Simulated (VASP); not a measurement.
# Si3N4 (Fd-3m) in VASP: single point with PBE

Aim: the single point of Si3N4 with PBE.

Program: VASP 6.6.1. These are calculated values, not measurements. Logs are shortened: lines on timing, memory, paths and dates and some standing lists are left out, and cuts for length are marked.

**Measured values to compare with.**

“Photoluminescence and electronic transitions in cubic silicon nitride”, 2016, pmc:4698759 quotes, for a powder of Si3N4: band gap 4.8 ± 0.2 eV (optical).

The results are compared with them further down.

## Step 1: The crystal as given

It takes space group Fd-3m (No. 227, cubic). The conventional cell has a = 7.787 Å, b = 7.787 Å, c = 7.787 Å, α = 90.00°, β = 90.00°, γ = 90.00°. Around Si (site symmetry -3m) lie 6 N at 1.89 Å. Around Si (site symmetry -43m) lie 4 N at 1.79 Å. N (site symmetry 3m) is surrounded by 4 Si at 1.79 to 1.89 Å.

The cell is a database's computed one.

## Step 2: Single point, PBE

INCAR reads:

```
PREC = Accurate
ENCUT = 520
EDIFF = 1E-6
ISMEAR = 0
SIGMA = 0.01
LREAL = F
LASPH = T
NELM = 100
ALGO = Normal
ISIF = 2
LWAVE = F
LCHARG = F
GGA = PE
NBANDS = 45
LUSENCCL = F
```

KPOINTS reads:

```
Automatic mesh
0
Gamma
  4 4 4
```

POSCAR reads:

```
Si3N4
1.0
    0.0000000000      3.8937180000      3.8937180000
    3.8937180000      0.0000000000      3.8937180000
    3.8937180000      3.8937180000      0.0000000000
Si N
6 8
Direct
    0.1250000000      0.1250000000      0.6250000000
    0.1250000000      0.6250000000      0.1250000000
    0.6250000000      0.1250000000      0.1250000000
    0.1250000000      0.1250000000      0.1250000000
    0.7500000000      0.7500000000      0.7500000000
    0.5000000000      0.5000000000      0.5000000000
    0.3675630000      0.3675630000      0.3675630000
    0.3526890000      0.8824370000      0.8824370000
    0.8824370000      0.8824370000      0.3526890000
    0.8824370000      0.3526890000      0.8824370000
    0.3675630000      0.3675630000      0.8973110000
    0.3675630000      0.8973110000      0.3675630000
    0.8824370000      0.8824370000      0.8824370000
    0.8973110000      0.3675630000      0.3675630000
```

Potentials or basis: VASP PAW PBE potentials, release 64 (Si, N).

The run is started by

```console
cat potpaw_PBE.64/Si/POTCAR potpaw_PBE.64/N/POTCAR > POTCAR
mpirun -np 1 vasp_std > vasp.out
```

OUTCAR:

```text
PREC = Accurate
   ENCUT = 520
   EDIFF = 1E-6
   ISMEAR = 0
   LREAL = F
   LASPH = T
   NELM = 100
   ISIF = 2
   GGA = PE

 ion  position               nearest neighbor table
   1  0.125  0.125  0.625-   7 1.89  13 1.89  10 1.89  12 1.89   8 1.89  14 1.89   4 2.75   2 2.75
                             3 2.75   4 2.75   2 2.75   3 2.75
   2  0.125  0.625  0.125-   7 1.89  13 1.89   9 1.89  11 1.89   8 1.89  14 1.89   4 2.75   1 2.75
                             1 2.75   3 2.75   4 2.75   3 2.75
   3  0.625  0.125  0.125-   7 1.89  13 1.89  10 1.89  11 1.89  12 1.89   9 1.89   4 2.75   1 2.75
                             2 2.75   1 2.75   2 2.75   4 2.75
   4  0.125  0.125  0.125-   9 1.89  11 1.89  10 1.89   8 1.89  12 1.89  14 1.89   1 2.75   2 2.75
                             3 2.75   1 2.75   2 2.75   3 2.75
   5  0.750  0.750  0.750-   8 1.79   9 1.79  10 1.79  13 1.79
   6  0.500  0.500  0.500-  11 1.79  12 1.79  14 1.79   7 1.79
   7  0.368  0.368  0.368-   6 1.79   2 1.89   3 1.89   1 1.89
   8  0.353  0.882  0.882-   5 1.79   4 1.89   1 1.89   2 1.89
   9  0.882  0.882  0.353-   5 1.79   4 1.89   2 1.89   3 1.89
  10  0.882  0.353  0.882-   5 1.79   4 1.89   1 1.89   3 1.89
  11  0.368  0.368  0.897-   6 1.79   4 1.89   2 1.89   3 1.89
  12  0.368  0.897  0.368-   6 1.79   4 1.89   1 1.89   3 1.89
  13  0.882  0.882  0.882-   5 1.79   2 1.89   3 1.89   1 1.89
  14  0.897  0.368  0.368-   6 1.79   4 1.89   1 1.89   2 1.89

  LATTYP: Found a face centered cubic cell.
 ALAT       =     7.7874360000

  Lattice vectors:

 A1 = (   0.0000000000,   3.8937180000,   3.8937180000)
 A2 = (   3.8937180000,   0.0000000000,   3.8937180000)
 A3 = (   3.8937180000,   3.8937180000,   0.0000000000)

Analysis of symmetry for initial positions (statically):
=====================================================================
 Subroutine PRICEL returns:
 Original cell was already a primitive cell.

 Routine SETGRP: Setting up the symmetry group for a
 face centered cubic supercell.

 Subroutine GETGRP returns: Found 48 space group operations
 (whereof 24 operations were pure point group operations)
 out of a pool of 48 trial point group operations.

The static configuration has the point symmetry T_d .
 The point group associated with its full space group is O_h .

Analysis of symmetry for dynamics (positions and initial velocities):
=====================================================================
 Subroutine PRICEL returns:
 Original cell was already a primitive cell.

 Routine SETGRP: Setting up the symmetry group for a
 face centered cubic supercell.

 Subroutine GETGRP returns: Found 48 space group operations
 (whereof 24 operations were pure point group operations)
 out of a pool of 48 trial point group operations.

The dynamic configuration has the point symmetry T_d .
 The point group associated with its full space group is O_h .

 Subroutine INISYM returns: Found 48 space group operations
 (whereof 24 operations are pure point group operations),
 and found     1 'primitive' translations

----------------------------------------------------------------------------------------

                                     Primitive cell

  volume of cell :     118.0656

  direct lattice vectors                    reciprocal lattice vectors
     0.000000000  3.893718000  3.893718000    -0.128411970  0.128411970  0.128411970
     3.893718000  0.000000000  3.893718000     0.128411970 -0.128411970  0.128411970
     3.893718000  3.893718000  0.000000000     0.128411970  0.128411970 -0.128411970

  length of vectors
     5.506548804  5.506548804  5.506548804     0.222416057  0.222416057  0.222416057

  position of ions in fractional coordinates (direct lattice)
     0.125000000  0.125000000  0.625000000
     0.125000000  0.625000000  0.125000000
     0.625000000  0.125000000  0.125000000
     0.125000000  0.125000000  0.125000000
     0.750000000  0.750000000  0.750000000
     0.500000000  0.500000000  0.500000000
     0.367563000  0.367563000  0.367563000
     0.352689000  0.882437000  0.882437000
     0.882437000  0.882437000  0.352689000
     0.882437000  0.352689000  0.882437000
     0.367563000  0.367563000  0.897311000
     0.367563000  0.897311000  0.367563000
     0.882437000  0.882437000  0.882437000
     0.897311000  0.367563000  0.367563000

  ion indices of the primitive-cell ions
   primitive index   ion index
                 1           1
                 2           2
                 3           3
                 4           4
                 5           5
                 6           6
                 7           7
                 8           8
                 9           9
                10          10
                11          11
                12          12
                13          13
                14          14

----------------------------------------------------------------------------------------

 KPOINTS: Automatic mesh

Automatic generation of k-mesh.
 Grid dimensions read from file:
 generate k-points for:    4    4    4

 Generating k-lattice:

  Cartesian coordinates                     Fractional coordinates (reciprocal lattice)
    -0.032102993  0.032102993  0.032102993     0.250000000  0.000000000  0.000000000
     0.032102993 -0.032102993  0.032102993     0.000000000  0.250000000  0.000000000
     0.032102993  0.032102993 -0.032102993     0.000000000  0.000000000  0.250000000

  Length of vectors
     0.055604014  0.055604014  0.055604014

  Shift w.r.t. Gamma in fractional coordinates (k-lattice)
     0.000000000  0.000000000  0.000000000

 Subroutine IBZKPT returns following result:
 ===========================================

 Found      8 irreducible k-points:

 Following reciprocal coordinates:
            Coordinates               Weight
  0.000000  0.000000  0.000000      1.000000
  0.250000  0.000000  0.000000      8.000000
  0.500000  0.000000  0.000000      4.000000
  0.250000  0.250000  0.000000      6.000000
  0.500000  0.250000  0.000000     24.000000
 -0.250000  0.250000  0.000000     12.000000
  0.500000  0.500000  0.000000      3.000000
 -0.250000  0.500000  0.250000      6.000000
   k-points           NKPTS =      8   k-points in BZ     NKDIM =      8   number of bands    NBANDS=     45
   number of dos      NEDOS =    301   number of ions     NIONS =     14
   total plane-waves  NPLWV =  74088
   dimension x,y,z NGX =    42 NGY =   42 NGZ =   42
   dimension x,y,z NGXF=    84 NGYF=   84 NGZF=   84
   ions per type =               6   8
   NGX,Y,Z   is equivalent  to a cutoff of  12.68, 12.68, 12.68 a.u.
   NGXF,Y,Z  is equivalent  to a cutoff of  25.36, 25.36, 25.36 a.u.
 SYSTEM =  unknown system
   PREC   = accura    normal or accurate (medium, high low for compatibility)
   ISTART =      0    job   : 0-new  1-cont  2-samecut
   ICHARG =      2    charge: 1-file 2-atom 10-const
   ISPIN  =      1    spin polarized calculation?
   LNONCOLLINEAR =      F non collinear calculations
   LSORBIT =      F    spin-orbit coupling
   LASPH  =      T    aspherical Exc in radial PAW
   ENCUT  =  520.0 eV  38.22 Ry    6.18 a.u.  10.24 10.24 10.24*2*pi/ulx,y,z
   NELM   =    100;   NELMIN=  2; NELMDL= -5     # of ELM steps
   EDIFF  = 0.1E-05   stopping-criterion for ELM
   LREAL  =      F    real-space projection
   EDIFFG = 0.1E-04   stopping-criterion for IOM
   NSW    =      0    number of steps for IOM
   IBRION =     -1    ionic relax: 0-MD 1-quasi-New 2-CG
   NFREE  =      0    steps in history (QN), initial steepest desc. (CG)
   ISIF   =      2    stress and relaxation
   ISYM   =      2    0-nonsym 1-usesym 2-fastsym
   POTIM  = 0.5000    time-step for ionic-motion
   TEBEG  =    0.0;   TEEND  =   0.0 temperature during run
   PSTRESS=    0.0 pullay stress
   NELECT =      64.0000    total number of electrons
   NUPDOWN=      -1.0000    fix difference up-down
   EMIN   =  10.00;   EMAX   =-10.00  energy-range for DOS
   EFERMI =   0.00;   METHOD = LEGACY
   ISMEAR =     0;   SIGMA  =   0.01  broadening in eV -4-tet -1-fermi 0-gaus
   EFERMI_NEDOS =   21; number of points for ismear=-14 and -15
   IALGO  =     38    algorithm
   IMIX   =      4    mixing-type and parameters
     AMIX     =   0.40;   BMIX     =  1.00
     AMIX_MAG =   1.60;   BMIX_MAG =  1.00
  volume/ion in A,a.u.               =       8.43        56.91
  Fermi-wavevector in a.u.,A,eV,Ry     =   1.334833  2.522469 24.242584  1.781780
  Thomas-Fermi vector in A             =   2.463584
   LORBIT       =      0    0 simple, 1 ext, 2 COOP (PROOUT), +10 PAW based schemes
   GGA     = PE    functional components
   LHFCALC =     F    Hartree Fock is set to
   AEXX    =    0.0000 exact exchange contribution
   IVDW    =     0    specifies the selected vdW correction
   LEPSILON=     F    determine dielectric tensor
   LRPA    =     F    only Hartree local field effects (RPA)
 non-spin polarized calculation
 Gauss-broadening in eV      SIGMA  =   0.01
  energy-cutoff  :      520.00
  volume of cell :      118.07
 maximum number of plane-waves:      3218
 NGX is ok and might be reduce to    42
   NGX = 21   NGY = 21   NGZ = 21

 number of electron      64.0000005 magnetization

 Free energy of the ion-electron system (eV)
  ---------------------------------------------------
  ext. energy  EPLUGINS =         0.00000000
  ---------------------------------------------------
  free energy    TOTEN  =      -112.48033369 eV

  energy without entropy =     -112.48033369  energy(sigma->0) =     -112.48033369

 E-fermi :   9.1729     XC(G=0): -12.2190

 val. band max:        9.0717907526   @ k =  -0.2500   0.2500   0.0000
 cond. band min:      12.4323389527   @ k =   0.0000   0.0000   0.0000
 fundamental gap:      3.3605482002
 Fermi energy:         9.1729054937

 k-point     1 :       0.0000    0.0000    0.0000
  band No.  band energies     occupation
      1      -9.6642      2.00000
      2      -6.3918      2.00000
      3      -5.4711      2.00000
      4      -5.4711      2.00000
      5      -5.4711      2.00000
      6      -4.5094      2.00000
[... 36 lines left out ...]
     43      16.8794      0.00000
     44      18.6456      0.00000

 k-point     2 :       0.2500    0.0000    0.0000
  band No.  band energies     occupation
      1      -9.3369      2.00000
      2      -6.8780      2.00000
      3      -5.9241      2.00000
      4      -5.4078      2.00000
      5      -5.4078      2.00000
      6      -4.7572      2.00000
[... 36 lines left out ...]
     43      17.8209      0.00000
     44      17.8989      0.00000

 k-point     3 :       0.5000    0.0000    0.0000
  band No.  band energies     occupation
      1      -8.6723      2.00000
      2      -7.8984      2.00000
      3      -5.9494      2.00000
      4      -5.2567      2.00000
      5      -5.2567      2.00000
      6      -5.0568      2.00000
[... 224 lines left out ...]
     43      19.6054      0.00000
     44      19.6054      0.00000

 k-point     8 :      -0.2500    0.5000    0.2500
  band No.  band energies     occupation
      1      -7.9352      2.00000
      2      -7.9352      2.00000
      3      -6.7602      2.00000
      4      -6.7602      2.00000
      5      -4.8482      2.00000
      6      -4.8482      2.00000
[... 36 lines left out ...]
     43      18.9386      0.00000
     44      18.9386      0.00000
 [bands above 44 left out]

------------------------ aborting loop because EDIFF is reached ----------------------------------------

  FORCE on cell =-STRESS in cart. coord.  units (eV):
  Direction    XX          YY          ZZ          XY          YZ          ZX
  --------------------------------------------------------------------------------------
  -------------------------------------------------------------------------------------
  Total        0.0064566      0.0064566      0.0064566      0.0000000      0.0000000     -0.0000000
  in kB        0.0876180      0.0876180      0.0876180      0.0000000      0.0000000     -0.0000000
  external PRESSURE =       0.0876180 kB  Pullay stress =       0.0000000 kB

 VOLUME and BASIS-vectors are now :
 -----------------------------------------------------------------------------
  energy-cutoff  :      520.00
  volume of cell :      118.07
      direct lattice vectors                 reciprocal lattice vectors
     0.000000000  3.893718000  3.893718000    -0.128411970  0.128411970  0.128411970
     3.893718000  0.000000000  3.893718000     0.128411970 -0.128411970  0.128411970
     3.893718000  3.893718000  0.000000000     0.128411970  0.128411970 -0.128411970

 POSITION                                       TOTAL-FORCE (eV/Angst)
 -----------------------------------------------------------------------------------
      2.92029      2.92029      0.97343        -0.000000     -0.000000     -0.000000
      2.92029      0.97343      2.92029         0.000000     -0.000000     -0.000000
      0.97343      2.92029      2.92029         0.000000     -0.000000     -0.000000
      0.97343      0.97343      0.97343         0.000000     -0.000000     -0.000000
      5.84058      5.84058      5.84058        -0.000000     -0.000000     -0.000000
      3.89372      3.89372      3.89372         0.000000     -0.000000     -0.000000
      2.86237      2.86237      2.86237        -0.001896     -0.001896     -0.001896
      6.87192      4.80923      4.80923         0.001896     -0.001896     -0.001896
      4.80923      4.80923      6.87192        -0.001896     -0.001896      0.001896
      4.80923      6.87192      4.80923        -0.001896      0.001896     -0.001896
      4.92506      4.92506      2.86237         0.001896      0.001896     -0.001896
      4.92506      2.86237      4.92506         0.001896     -0.001896      0.001896
      6.87192      6.87192      6.87192         0.001896      0.001896      0.001896
      2.86237      4.92506      4.92506        -0.001896      0.001896      0.001896
 -----------------------------------------------------------------------------------
    total drift:                                0.000000      0.000000      0.000000

  FREE ENERGIE OF THE ION-ELECTRON SYSTEM (eV)
  ---------------------------------------------------
  free  energy   TOTEN  =      -112.4803336851 eV

  energy  without entropy=     -112.4803336851  energy(sigma->0) =     -112.48033369
```

Wall time 30 s (1 × NVIDIA H100 80GB with 1 thread of AMD EPYC 7R13 (Zen 3), shared host); peak memory 1.3 GiB.

What came out:

| Quantity | Value |
| --- | --- |
| Free energy | -112.4803 eV |
| Pressure | 0.0 GPa |
| Largest force | 0.003 eV/Å |
| Band gap on the k mesh | 3.36 eV, indirect (least direct gap 3.37 eV) |

Forces in eV/Å, atoms in the order of the input:
```
Si   0.000  0.000  0.000
Si   0.000  0.000  0.000
Si   0.000  0.000  0.000
Si   0.000  0.000  0.000
Si   0.000  0.000  0.000
Si   0.000  0.000  0.000
N   -0.002 -0.002 -0.002
N    0.002 -0.002 -0.002
N   -0.002 -0.002  0.002
N   -0.002  0.002 -0.002
N    0.002  0.002 -0.002
N    0.002 -0.002  0.002
N    0.002  0.002  0.002
N   -0.002  0.002  0.002
```

## Step 3: How close it comes

Step 2. A measured gap of Si3N4 is 4.8 eV (optical; powder; quoted in “Photoluminescence and electronic transitions in cubic silicon nitride”, 2016, pmc:4698759); the calculated 3.36 eV misses it by -1.44 eV. 2 values of this kind are on record (4.3 to 4.8 eV); this one was drawn at random, those with a stated uncertainty first. The value is that of PBE on a finite k mesh, which can miss the band edges, without temperature or zero-point motion. Semilocal functionals fall short of measured gaps as a rule. The cell is a database's relaxed one, not the measured one, which moves gaps too.
